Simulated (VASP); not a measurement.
# CaMg (Pm-3m) in VASP: single point with PBEsol

Aim: the single point of CaMg with PBEsol.

Everything below comes from runs of VASP 6.6.1. Logs are shortened: lines on timing, memory, paths and dates and some standing lists are left out, and cuts for length are marked.

## (1) The cell of the first run

The structure is cubic, space group Pm-3m (No. 221). The conventional cell has a = 3.901 Å, b = 3.901 Å, c = 3.901 Å, α = 90.00°, β = 90.00°, γ = 90.00°. Ca (site symmetry m-3m) has 8 Mg at 3.38 Å and 6 Ca at 3.90 Å within 4.4 Å. Mg (site symmetry m-3m) has 8 Ca at 3.38 Å and 6 Mg at 3.90 Å within 4.4 Å.

## (2) Single point, PBEsol

Contents of INCAR:

```
PREC     = Accurate       # precision mode
ENCUT    = 600            # plane-wave cutoff, eV
EDIFF    = 1E-6           # SCF threshold, eV
ISMEAR   = -1             # smearing method
SIGMA    = 0.15           # smearing width, eV
LREAL    = F              # projectors in reciprocal space
LASPH    = T              # aspherical terms in the spheres
NELM     = 120            # most SCF steps
ALGO     = Normal         # electronic algorithm
ISIF     = 2              # what is computed and relaxed
LWAVE    = F              # write WAVECAR
LCHARG   = F              # write CHGCAR
GGA      = PS             # functional
NBANDS   = 13             # bands
GGA_COMPAT= F
```

Contents of KPOINTS:

```
regular mesh
0
Gamma
  10 10 10
```

Contents of POSCAR:

```
CaMg
1.0
    3.9013576760      0.0000000000      0.0000000000
    0.0000000000      3.9013576760      0.0000000000
    0.0000000000      0.0000000000      3.9013576760
Ca Mg
1 1
Direct
    0.0000000000      0.0000000000      0.0000000000
    0.5000000000      0.5000000000      0.5000000000
```

Potentials or basis: VASP PAW PBE potentials, release 64 (Ca_sv, Mg).

Run with:

```bash
$ cat potpaw_PBE.64/Ca_sv/POTCAR potpaw_PBE.64/Mg/POTCAR > POTCAR
$ mpirun -np 1 vasp_std > vasp.out
```

OUTCAR:

```text
PREC = Accurate
   ENCUT = 600
   EDIFF = 1E-6
   ISMEAR = -1
   LREAL = F
   LASPH = T
   NELM = 120
   ISIF = 2
   GGA = PS

 ion  position               nearest neighbor table
   1  0.000  0.000  0.000-   2 3.38   2 3.38   2 3.38   2 3.38   2 3.38   2 3.38   2 3.38   2 3.38

   2  0.500  0.500  0.500-   1 3.38   1 3.38   1 3.38   1 3.38   1 3.38   1 3.38   1 3.38   1 3.38

  LATTYP: Found a simple cubic cell.
 ALAT       =     3.9013576760

  Lattice vectors:

 A1 = (   3.9013576760,   0.0000000000,   0.0000000000)
 A2 = (   0.0000000000,   3.9013576760,   0.0000000000)
 A3 = (   0.0000000000,   0.0000000000,   3.9013576760)

Analysis of symmetry for initial positions (statically):
=====================================================================
 Subroutine PRICEL returns:
 Original cell was already a primitive cell.

 Routine SETGRP: Setting up the symmetry group for a
 simple cubic supercell.

 Subroutine GETGRP returns: Found 48 space group operations
 (whereof 48 operations were pure point group operations)
 out of a pool of 48 trial point group operations.

The static configuration has the point symmetry O_h .

Analysis of symmetry for dynamics (positions and initial velocities):
=====================================================================
 Subroutine PRICEL returns:
 Original cell was already a primitive cell.

 Routine SETGRP: Setting up the symmetry group for a
 simple cubic supercell.

 Subroutine GETGRP returns: Found 48 space group operations
 (whereof 48 operations were pure point group operations)
 out of a pool of 48 trial point group operations.

The dynamic configuration has the point symmetry O_h .

 Subroutine INISYM returns: Found 48 space group operations
 (whereof 48 operations are pure point group operations),
 and found     1 'primitive' translations

----------------------------------------------------------------------------------------

                                     Primitive cell

  volume of cell :      59.3810

  direct lattice vectors                    reciprocal lattice vectors
     3.901357676  0.000000000  0.000000000     0.256321025  0.000000000  0.000000000
     0.000000000  3.901357676  0.000000000     0.000000000  0.256321025  0.000000000
     0.000000000  0.000000000  3.901357676     0.000000000  0.000000000  0.256321025

  length of vectors
     3.901357676  3.901357676  3.901357676     0.256321025  0.256321025  0.256321025

  position of ions in fractional coordinates (direct lattice)
     0.000000000  0.000000000  0.000000000
     0.500000000  0.500000000  0.500000000

  ion indices of the primitive-cell ions
   primitive index   ion index
                 1           1
                 2           2

----------------------------------------------------------------------------------------

 KPOINTS: regular mesh

Automatic generation of k-mesh.
 Grid dimensions read from file:
 generate k-points for:   10   10   10

 Generating k-lattice:

  Cartesian coordinates                     Fractional coordinates (reciprocal lattice)
     0.025632103  0.000000000  0.000000000     0.100000000  0.000000000  0.000000000
     0.000000000  0.025632103  0.000000000     0.000000000  0.100000000  0.000000000
     0.000000000  0.000000000  0.025632103     0.000000000  0.000000000  0.100000000

  Length of vectors
     0.025632103  0.025632103  0.025632103

  Shift w.r.t. Gamma in fractional coordinates (k-lattice)
     0.000000000  0.000000000  0.000000000

 Subroutine IBZKPT returns following result:
 ===========================================

 Found     56 irreducible k-points:

 Following reciprocal coordinates:
            Coordinates               Weight
  0.000000  0.000000  0.000000      1.000000
  0.100000  0.000000  0.000000      6.000000
  0.200000  0.000000  0.000000      6.000000
  0.300000  0.000000  0.000000      6.000000
  0.400000  0.000000  0.000000      6.000000
  0.500000  0.000000  0.000000      3.000000
[... 16 lines left out ...]
  0.200000  0.100000  0.100000     24.000000
  0.300000  0.100000  0.100000     24.000000
 [... further k-points ...]
   k-points           NKPTS =     56   k-points in BZ     NKDIM =     56   number of bands    NBANDS=     13
   number of dos      NEDOS =    301   number of ions     NIONS =      2
   total plane-waves  NPLWV =  32768
   dimension x,y,z NGX =    32 NGY =   32 NGZ =   32
   dimension x,y,z NGXF=    64 NGYF=   64 NGZF=   64
   ions per type =               1   1
   NGX,Y,Z   is equivalent  to a cutoff of  13.64, 13.64, 13.64 a.u.
   NGXF,Y,Z  is equivalent  to a cutoff of  27.27, 27.27, 27.27 a.u.
 SYSTEM =  unknown system
   PREC   = accura    normal or accurate (medium, high low for compatibility)
   ISTART =      0    job   : 0-new  1-cont  2-samecut
   ICHARG =      2    charge: 1-file 2-atom 10-const
   ISPIN  =      1    spin polarized calculation?
   LNONCOLLINEAR =      F non collinear calculations
   LSORBIT =      F    spin-orbit coupling
   LASPH  =      T    aspherical Exc in radial PAW
   ENCUT  =  600.0 eV  44.10 Ry    6.64 a.u.   7.79  7.79  7.79*2*pi/ulx,y,z
   NELM   =    120;   NELMIN=  2; NELMDL= -5     # of ELM steps
   EDIFF  = 0.1E-05   stopping-criterion for ELM
   LREAL  =      F    real-space projection
   EDIFFG = 0.1E-04   stopping-criterion for IOM
   NSW    =      0    number of steps for IOM
   IBRION =     -1    ionic relax: 0-MD 1-quasi-New 2-CG
   NFREE  =      0    steps in history (QN), initial steepest desc. (CG)
   ISIF   =      2    stress and relaxation
   ISYM   =      2    0-nonsym 1-usesym 2-fastsym
   POTIM  = 0.5000    time-step for ionic-motion
   TEBEG  =    0.0;   TEEND  =   0.0 temperature during run
   PSTRESS=    0.0 pullay stress
   NELECT =      12.0000    total number of electrons
   NUPDOWN=      -1.0000    fix difference up-down
   EMIN   =  10.00;   EMAX   =-10.00  energy-range for DOS
   EFERMI =   0.00;   METHOD = LEGACY
   ISMEAR =    -1;   SIGMA  =   0.15  broadening in eV -4-tet -1-fermi 0-gaus
   EFERMI_NEDOS =   21; number of points for ismear=-14 and -15
   IALGO  =     38    algorithm
   IMIX   =      4    mixing-type and parameters
     AMIX     =   0.40;   BMIX     =  1.00
     AMIX_MAG =   1.60;   BMIX_MAG =  1.00
  volume/ion in A,a.u.               =      29.69       200.36
  Fermi-wavevector in a.u.,A,eV,Ry     =   0.960696  1.815453 12.557327  0.922937
  Thomas-Fermi vector in A             =   2.090003
   LORBIT       =      0    0 simple, 1 ext, 2 COOP (PROOUT), +10 PAW based schemes
   GGA     = PS    functional components
   LHFCALC =     F    Hartree Fock is set to
   AEXX    =    0.0000 exact exchange contribution
   IVDW    =     0    specifies the selected vdW correction
   LEPSILON=     F    determine dielectric tensor
   LRPA    =     F    only Hartree local field effects (RPA)
 non-spin polarized calculation
  energy-cutoff  :      600.00
  volume of cell :       59.38
 maximum number of plane-waves:      2000
 NGX is ok and might be reduce to    32
   NGX = 15   NGY = 15   NGZ = 15

 number of electron      12.0000002 magnetization

 Free energy of the ion-electron system (eV)
  ---------------------------------------------------
  ext. energy  EPLUGINS =         0.00000000
  ---------------------------------------------------
  free energy    TOTEN  =        -4.09344237 eV

  energy without entropy =       -3.97410650  energy(sigma->0) =       -4.03377443

 E-fermi :   2.3252     XC(G=0):  -8.3944

 val. band max:        2.3215762850   @ k =   0.5000   0.4000   0.0000
 cond. band min:       2.3696146796   @ k =   0.3000   0.3000   0.0000
 fundamental gap:      0.0480383946
 Fermi energy:         2.3251906836

 k-point     1 :       0.0000    0.0000    0.0000
  band No.  band energies     occupation
      1     -38.8538      2.00000
      2     -19.9155      2.00000
      3     -19.9155      2.00000
      4     -19.9155      2.00000
      5      -2.9348      2.00000
      6       3.3196      0.00264
      7       3.3196      0.00264
      8       6.2946      0.00000
      9       6.2946      0.00000
     10       6.2946      0.00000
     11       6.5374      0.00000
     12       6.5374      0.00000
     13       6.5374      0.00000

 k-point     2 :       0.1000    0.0000    0.0000
  band No.  band energies     occupation
      1     -38.8533      2.00000
      2     -19.9239      2.00000
      3     -19.9148      2.00000
      4     -19.9148      2.00000
      5      -2.8261      2.00000
      6       3.1504      0.00813
      7       3.3792      0.00177
      8       5.8338      0.00000
      9       5.8338      0.00000
     10       6.2979      0.00000
     11       6.3118      0.00000
     12       7.0654      0.00000
     13       7.0654      0.00000

 k-point     3 :       0.2000    0.0000    0.0000
  band No.  band energies     occupation
      1     -38.8520      2.00000
      2     -19.9456      2.00000
      3     -19.9129      2.00000
      4     -19.9129      2.00000
      5      -2.5048      2.00000
      6       2.5627      0.34057
      7       3.5471      0.00058
      8       5.3593      0.00000
      9       5.3593      0.00000
     10       6.1347      0.00000
     11       6.3578      0.00000
     12       7.7495      0.00000
     13       7.7495      0.00000
[... 305 lines left out ...]
 k-point    23 :       0.2000    0.1000    0.1000
  band No.  band energies     occupation
      1     -38.8511      2.00000
      2     -19.9439      2.00000
      3     -19.9207      2.00000
      4     -19.9200      2.00000
      5      -2.2966      2.00000
      6       2.6874      0.16407
      7       3.3531      0.00211
      8       4.7873      0.00000
      9       5.2798      0.00000
     10       5.8883      0.00000
     11       6.7406      0.00000
     12       7.6559      0.00000
     13       7.7059      0.00000

 k-point    24 :       0.3000    0.1000    0.1000
  band No.  band energies     occupation
      1     -38.8495      2.00000
      2     -19.9704      2.00000
      3     -19.9182      2.00000
      4     -19.9176      2.00000
      5      -1.7873      2.00000
      6       1.7872      1.94611
      7       3.5958      0.00042
      8       4.7306      0.00000
      9       4.8518      0.00000
     10       5.9960      0.00000
     11       6.6832      0.00000
     12       8.1288      0.00000
     13       8.3144      0.00000

 [... further k-points ...]

------------------------ aborting loop because EDIFF is reached ----------------------------------------

  FORCE on cell =-STRESS in cart. coord.  units (eV):
  Direction    XX          YY          ZZ          XY          YZ          ZX
  --------------------------------------------------------------------------------------
  -------------------------------------------------------------------------------------
  Total        0.2188976      0.2188976      0.2188976     -0.0000000     -0.0000000      0.0000000
  in kB        5.9061479      5.9061479      5.9061479     -0.0000000     -0.0000000      0.0000000
  external PRESSURE =       5.9061479 kB  Pullay stress =       0.0000000 kB

 VOLUME and BASIS-vectors are now :
 -----------------------------------------------------------------------------
  energy-cutoff  :      600.00
  volume of cell :       59.38
      direct lattice vectors                 reciprocal lattice vectors
     3.901357676  0.000000000  0.000000000     0.256321025  0.000000000  0.000000000
     0.000000000  3.901357676  0.000000000     0.000000000  0.256321025  0.000000000
     0.000000000  0.000000000  3.901357676     0.000000000  0.000000000  0.256321025

 POSITION                                       TOTAL-FORCE (eV/Angst)
 -----------------------------------------------------------------------------------
      0.00000      0.00000      0.00000         0.000000      0.000000      0.000000
      1.95068      1.95068      1.95068         0.000000      0.000000      0.000000
 -----------------------------------------------------------------------------------
    total drift:                                0.000000      0.000000      0.000000

  FREE ENERGIE OF THE ION-ELECTRON SYSTEM (eV)
  ---------------------------------------------------
  free  energy   TOTEN  =        -4.0934423658 eV

  energy  without entropy=       -3.9741064965  energy(sigma->0) =       -4.03377443
```

It took 36 s on 1 thread of Intel Xeon Platinum 8375C at 2.90GHz (Ice Lake), shared host; peak memory 0.21 GiB.

What came out:

```
Free energy            : -4.0934 eV
Pressure               : 0.6 GPa
Band gap on the k mesh : zero (bands 6 and 7 overlap by 1.34 eV)
```

Caveat: the PAW data sets were made with another functional, which shifts forces and pressure a little.

The gap in the log of VASP goes by the Fermi energy; the results here count the filled bands.